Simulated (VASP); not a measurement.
# ScHg3 (P6_3/mmc) in VASP: single point with LDA

Aim: the single point of ScHg3 with LDA.

Everything below comes from runs of VASP 6.6.1. Logs are shortened: lines on timing, memory, paths and dates and some standing lists are left out, and cuts for length are marked.

## Step 1: The cell of the first run

Symmetry: P6_3/mmc, No. 194, hexagonal system. Conventional cell: a = 6.369 Å, b = 6.369 Å, c = 4.762 Å, α = 90.00°, β = 90.00°, γ = 120.00°. Within 4.0 Å of Hg (site symmetry mm2) lie 4 Sc at 3.01 to 3.18 Å and 8 Hg at 3.01 to 3.19 Å. Sc (site symmetry -6m2) has 12 Hg at 3.01 to 3.18 Å within 4.0 Å.

## Step 2: Single point, LDA

Input file INCAR:

```
ALGO     = Normal         # electronic algorithm
EDIFF    = 1E-7           # SCF threshold, eV
ENCUT    = 520            # plane-wave cutoff, eV
ISIF     = 2              # what is computed and relaxed
ISMEAR   = -1             # smearing method
LASPH    = True           # aspherical terms in the spheres
LCHARG   = True           # write CHGCAR
LELF     = True           # ELF
LREAL    = False          # projectors in reciprocal space
LVHAR    = True         
LWAVE    = False          # write WAVECAR
NBANDS   = 57             # bands
NELM     = 100            # most SCF steps
PREC     = Accurate       # precision mode
SIGMA    = 0.05           # smearing width, eV
```

Input file KPOINTS:

```
k-points
0
Gamma
  6 6 8
```

Input file POSCAR:

```
ScHg3
1.0
    6.3690000000      0.0000000000      0.0000000000
   -3.1845000000      5.5157157967      0.0000000000
    0.0000000000      0.0000000000      4.7620000000
Hg Sc
6 2
Direct
    0.6659999999      0.8330000000      0.7500000000
    0.8330000000      0.1670000001      0.2500000000
    0.1670000001      0.3340000001      0.7500000000
    0.3340000001      0.1670000001      0.2500000000
    0.1670000001      0.8330000000      0.7500000000
    0.8330000000      0.6659999999      0.2500000000
    0.6666666667      0.3333333333      0.7500000000
    0.3333333333      0.6666666667      0.2500000000
```

Potentials or basis: VASP PAW LDA potentials, release 64 (Hg, Sc_sv).

Command:

```
cat potpaw_LDA.64/Hg/POTCAR potpaw_LDA.64/Sc_sv/POTCAR > POTCAR
mpirun -np 1 vasp_std > vasp.out
```

OUTCAR:

```text
EDIFF = 1E-7
   ENCUT = 520
   ISIF = 2
   ISMEAR = -1
   LASPH = True
   LREAL = False
   NELM = 100
   PREC = Accurate

 ion  position               nearest neighbor table
   1  0.666  0.833  0.750-   8 3.01   8 3.01   2 3.01   2 3.01   6 3.01   6 3.01   5 3.18   3 3.18
                             7 3.18   7 3.18   3 3.19   5 3.19
   2  0.833  0.167  0.250-   7 3.01   7 3.01   1 3.01   1 3.01   3 3.01   3 3.01   6 3.18   4 3.18
                             8 3.18   8 3.18   4 3.19   6 3.19
   3  0.167  0.334  0.750-   8 3.01   8 3.01   4 3.01   4 3.01   2 3.01   2 3.01   1 3.18   5 3.18
                             7 3.18   7 3.18   5 3.19   1 3.19
   4  0.334  0.167  0.250-   7 3.01   7 3.01   3 3.01   3 3.01   5 3.01   5 3.01   6 3.18   2 3.18
                             8 3.18   8 3.18   2 3.19   6 3.19
   5  0.167  0.833  0.750-   8 3.01   8 3.01   4 3.01   4 3.01   6 3.01   6 3.01   1 3.18   3 3.18
                             7 3.18   7 3.18   3 3.19   1 3.19
   6  0.833  0.666  0.250-   7 3.01   7 3.01   5 3.01   5 3.01   1 3.01   1 3.01   2 3.18   4 3.18
                             8 3.18   8 3.18   4 3.19   2 3.19
   7  0.667  0.333  0.750-   2 3.01   2 3.01   6 3.01   6 3.01   4 3.01   4 3.01   1 3.18   5 3.18
                             3 3.18   3 3.18   5 3.18   1 3.18
   8  0.333  0.667  0.250-   5 3.01   5 3.01   3 3.01   3 3.01   1 3.01   1 3.01   6 3.18   2 3.18
                             4 3.18   4 3.18   2 3.18   6 3.18

  LATTYP: Found a hexagonal cell.
 ALAT       =     6.3690000000
 C/A-ratio  =     0.7476840948

  Lattice vectors:

 A1 = (   6.3690000000,   0.0000000000,   0.0000000000)
 A2 = (  -3.1845000000,   5.5157157967,   0.0000000000)
 A3 = (   0.0000000000,   0.0000000000,   4.7620000000)

Analysis of symmetry for initial positions (statically):
=====================================================================
 Subroutine PRICEL returns:
 Original cell was already a primitive cell.

 Routine SETGRP: Setting up the symmetry group for a
 hexagonal supercell.

 Subroutine GETGRP returns: Found 24 space group operations
 (whereof 12 operations were pure point group operations)
 out of a pool of 24 trial point group operations.

The static configuration has the point symmetry D_3d.
 The point group associated with its full space group is D_6h.

Analysis of symmetry for dynamics (positions and initial velocities):
=====================================================================
 Subroutine PRICEL returns:
 Original cell was already a primitive cell.

 Routine SETGRP: Setting up the symmetry group for a
 hexagonal supercell.

 Subroutine GETGRP returns: Found 24 space group operations
 (whereof 12 operations were pure point group operations)
 out of a pool of 24 trial point group operations.

The dynamic configuration has the point symmetry D_3d.
 The point group associated with its full space group is D_6h.

 Subroutine INISYM returns: Found 24 space group operations
 (whereof 12 operations are pure point group operations),
 and found     1 'primitive' translations

----------------------------------------------------------------------------------------

                                     Primitive cell

  volume of cell :     167.2871

  direct lattice vectors                    reciprocal lattice vectors
     6.369000000  0.000000000  0.000000000     0.157010520  0.090650066  0.000000000
    -3.184500000  5.515715797  0.000000000     0.000000000  0.181300132  0.000000000
     0.000000000  0.000000000  4.762000000     0.000000000  0.000000000  0.209995800

  length of vectors
     6.369000000  6.369000000  4.762000000     0.181300132  0.181300132  0.209995800

  position of ions in fractional coordinates (direct lattice)
     0.666000000  0.833000000  0.750000000
     0.833000000  0.167000000  0.250000000
     0.167000000  0.334000000  0.750000000
     0.334000000  0.167000000  0.250000000
     0.167000000  0.833000000  0.750000000
     0.833000000  0.666000000  0.250000000
     0.666666667  0.333333333  0.750000000
     0.333333333  0.666666667  0.250000000

  ion indices of the primitive-cell ions
   primitive index   ion index
                 1           1
                 2           2
                 3           3
                 4           4
                 5           5
                 6           6
                 7           7
                 8           8

----------------------------------------------------------------------------------------

 KPOINTS: k-points

Automatic generation of k-mesh.
 Grid dimensions read from file:
 generate k-points for:    6    6    8

 Generating k-lattice:

  Cartesian coordinates                     Fractional coordinates (reciprocal lattice)
     0.026168420  0.015108344  0.000000000     0.166666667  0.000000000  0.000000000
     0.000000000  0.030216689  0.000000000     0.000000000  0.166666667  0.000000000
     0.000000000  0.000000000  0.026249475     0.000000000  0.000000000  0.125000000

  Length of vectors
     0.030216689  0.030216689  0.026249475

  Shift w.r.t. Gamma in fractional coordinates (k-lattice)
     0.000000000  0.000000000  0.000000000

 Subroutine IBZKPT returns following result:
 ===========================================

 Found     35 irreducible k-points:

 Following reciprocal coordinates:
            Coordinates               Weight
  0.000000  0.000000  0.000000      1.000000
  0.166667  0.000000  0.000000      6.000000
  0.333333  0.000000  0.000000      6.000000
  0.500000  0.000000  0.000000      3.000000
  0.166667  0.166667  0.000000      6.000000
  0.333333  0.166667  0.000000     12.000000
[... 16 lines left out ...]
  0.166667  0.000000  0.375000     12.000000
  0.333333  0.000000  0.375000     12.000000
 [... further k-points ...]
   k-points           NKPTS =     35   k-points in BZ     NKDIM =     35   number of bands    NBANDS=     57
   number of dos      NEDOS =    301   number of ions     NIONS =      8
   total plane-waves  NPLWV =  82944
   dimension x,y,z NGX =    48 NGY =   48 NGZ =   36
   dimension x,y,z NGXF=    96 NGYF=   96 NGZF=   72
   ions per type =               6   2
   NGX,Y,Z   is equivalent  to a cutoff of  12.53, 12.53, 12.57 a.u.
   NGXF,Y,Z  is equivalent  to a cutoff of  25.06, 25.06, 25.14 a.u.
 SYSTEM =  unknown system
   PREC   = accura    normal or accurate (medium, high low for compatibility)
   ISTART =      0    job   : 0-new  1-cont  2-samecut
   ICHARG =      2    charge: 1-file 2-atom 10-const
   ISPIN  =      1    spin polarized calculation?
   LNONCOLLINEAR =      F non collinear calculations
   LSORBIT =      F    spin-orbit coupling
   LASPH  =      T    aspherical Exc in radial PAW
   ENCUT  =  520.0 eV  38.22 Ry    6.18 a.u.  11.84 11.84  8.85*2*pi/ulx,y,z
   NELM   =    100;   NELMIN=  2; NELMDL= -5     # of ELM steps
   EDIFF  = 0.1E-06   stopping-criterion for ELM
   LREAL  =      F    real-space projection
   EDIFFG = 0.1E-05   stopping-criterion for IOM
   NSW    =      0    number of steps for IOM
   IBRION =     -1    ionic relax: 0-MD 1-quasi-New 2-CG
   NFREE  =      0    steps in history (QN), initial steepest desc. (CG)
   ISIF   =      2    stress and relaxation
   ISYM   =      2    0-nonsym 1-usesym 2-fastsym
   POTIM  = 0.5000    time-step for ionic-motion
   TEBEG  =    0.0;   TEEND  =   0.0 temperature during run
   PSTRESS=    0.0 pullay stress
   NELECT =      94.0000    total number of electrons
   NUPDOWN=      -1.0000    fix difference up-down
   EMIN   =  10.00;   EMAX   =-10.00  energy-range for DOS
   EFERMI =   0.00;   METHOD = LEGACY
   ISMEAR =    -1;   SIGMA  =   0.05  broadening in eV -4-tet -1-fermi 0-gaus
   EFERMI_NEDOS =   21; number of points for ismear=-14 and -15
   IALGO  =     38    algorithm
   IMIX   =      4    mixing-type and parameters
     AMIX     =   0.40;   BMIX     =  1.00
     AMIX_MAG =   1.60;   BMIX_MAG =  1.00
  volume/ion in A,a.u.               =      20.91       141.11
  Fermi-wavevector in a.u.,A,eV,Ry     =   1.350921  2.552870 24.830462  1.824987
  Thomas-Fermi vector in A             =   2.478386
   LORBIT       =      0    0 simple, 1 ext, 2 COOP (PROOUT), +10 PAW based schemes
   GGA     = CA    functional components
   LHFCALC =     F    Hartree Fock is set to
   AEXX    =    0.0000 exact exchange contribution
   IVDW    =     0    specifies the selected vdW correction
   LEPSILON=     F    determine dielectric tensor
   LRPA    =     F    only Hartree local field effects (RPA)
 non-spin polarized calculation
  energy-cutoff  :      520.00
  volume of cell :      167.29
 maximum number of plane-waves:      4533
 NGX is ok and might be reduce to    48
   NGX = 23   NGY = 23   NGZ = 17

 number of electron      94.0000022 magnetization

 Free energy of the ion-electron system (eV)
  ---------------------------------------------------
  ext. energy  EPLUGINS =         0.00000000
  ---------------------------------------------------
  free energy    TOTEN  =       -22.36218469 eV

  energy without entropy =      -22.32565342  energy(sigma->0) =      -22.34391906

 E-fermi :   4.1318     XC(G=0): -11.5980

 val. band max:        4.1185511124   @ k =   0.3333   0.1667   0.5000
 cond. band min:       4.1379172728   @ k =   0.3333   0.3333   0.5000
 fundamental gap:      0.0193661604
 Fermi energy:         4.1317600298

 k-point     1 :       0.0000    0.0000    0.0000
  band No.  band energies     occupation
      1     -45.4710      2.00000
      2     -45.4699      2.00000
      3     -24.4926      2.00000
      4     -24.4853      2.00000
      5     -24.4284      2.00000
      6     -24.4284      2.00000
[... 49 lines left out ...]
     56       6.3709      0.00000
     57       6.9782      0.00000

 k-point     2 :       0.1667    0.0000    0.0000
  band No.  band energies     occupation
      1     -45.4709      2.00000
      2     -45.4699      2.00000
      3     -24.4922      2.00000
      4     -24.4858      2.00000
      5     -24.4289      2.00000
      6     -24.4284      2.00000
[... 1314 lines left out ...]
      1     -45.4704      2.00000
      2     -45.4701      2.00000
      3     -24.4937      2.00000
      4     -24.4921      2.00000
      5     -24.4257      2.00000
      6     -24.4255      2.00000
[... 49 lines left out ...]
     56       6.3810      0.00000
     57       6.7363      0.00000

 [... further k-points ...]

------------------------ aborting loop because EDIFF is reached ----------------------------------------

  FORCE on cell =-STRESS in cart. coord.  units (eV):
  Direction    XX          YY          ZZ          XY          YZ          ZX
  --------------------------------------------------------------------------------------
  -------------------------------------------------------------------------------------
  Total       -3.1536500     -3.1536500     -3.3703455      0.0000000      0.0000000      0.0000000
  in kB      -30.2037977    -30.2037977    -32.2791789      0.0000000      0.0000000      0.0000000
  external PRESSURE =     -30.8955915 kB  Pullay stress =       0.0000000 kB

 VOLUME and BASIS-vectors are now :
 -----------------------------------------------------------------------------
  energy-cutoff  :      520.00
  volume of cell :      167.29
      direct lattice vectors                 reciprocal lattice vectors
     6.369000000  0.000000000  0.000000000     0.157010520  0.090650066  0.000000000
    -3.184500000  5.515715797  0.000000000     0.000000000  0.181300132  0.000000000
     0.000000000  0.000000000  4.762000000     0.000000000  0.000000000  0.209995800

 POSITION                                       TOTAL-FORCE (eV/Angst)
 -----------------------------------------------------------------------------------
      1.58907      4.59459      3.57150        -0.159247     -0.091941     -0.000000
      4.77357      0.92112      1.19050        -0.159247      0.091941      0.000000
      0.00000      1.84225      3.57150        -0.000000      0.183882      0.000000
      1.59543      0.92112      1.19050         0.159247      0.091941      0.000000
     -1.58907      4.59459      3.57150         0.159247     -0.091941     -0.000000
      3.18450      3.67347      1.19050         0.000000     -0.183882      0.000000
      3.18450      1.83857      3.57150        -0.000000      0.000000      0.000000
     -0.00000      3.67714      1.19050        -0.000000     -0.000000      0.000000
 -----------------------------------------------------------------------------------
    total drift:                               -0.000001     -0.000000     -0.000000

  FREE ENERGIE OF THE ION-ELECTRON SYSTEM (eV)
  ---------------------------------------------------
  free  energy   TOTEN  =       -22.3621846860 eV

  energy  without entropy=      -22.3256534243  energy(sigma->0) =      -22.34391906
```

Wall time 4.6 min (1 thread of Intel Xeon Platinum 8259CL at 2.50GHz (Skylake/Cascade Lake), shared host); peak memory 0.39 GiB.

What came out:

* Free energy: -22.3622 eV
* Pressure: -3.1 GPa
* Largest force: 0.184 eV/Å
* Band gap on the k mesh: zero (bands 47 and 48 overlap by 1.84 eV)

Forces in eV/Å, atoms in the order of the input:
```
Hg  -0.159 -0.092  0.000
Hg  -0.159  0.092  0.000
Hg   0.000  0.184  0.000
Hg   0.159  0.092  0.000
Hg   0.159 -0.092  0.000
Hg   0.000 -0.184  0.000
Sc   0.000  0.000  0.000
Sc   0.000  0.000  0.000
```

Levels at points of the mesh, in eV from the Fermi level:
| k point | band 45 | band 46 | band 47 | band 48 | band 49 | band 50 |
| --- | --- | --- | --- | --- | --- | --- |
| (0.00, 0.00, 0.00) | -2.76 | -1.31 | 0.70 | 0.70 | 0.99 | 0.99 |
| (0.50, 0.00, 0.00) | -0.77 | -0.34 | -0.28 | 0.21 | 0.61 | 0.86 |
| (0.00, 0.00, 0.50) | -1.26 | -1.26 | -1.15 | -1.15 | -1.15 | -1.15 |
| (0.50, 0.00, 0.50) | -1.88 | -1.88 | 0.23 | 0.23 | 1.10 | 1.10 |

Caveat: the cell stands under tension; spin-orbit coupling is left out, which moves the levels of the heavy elements.
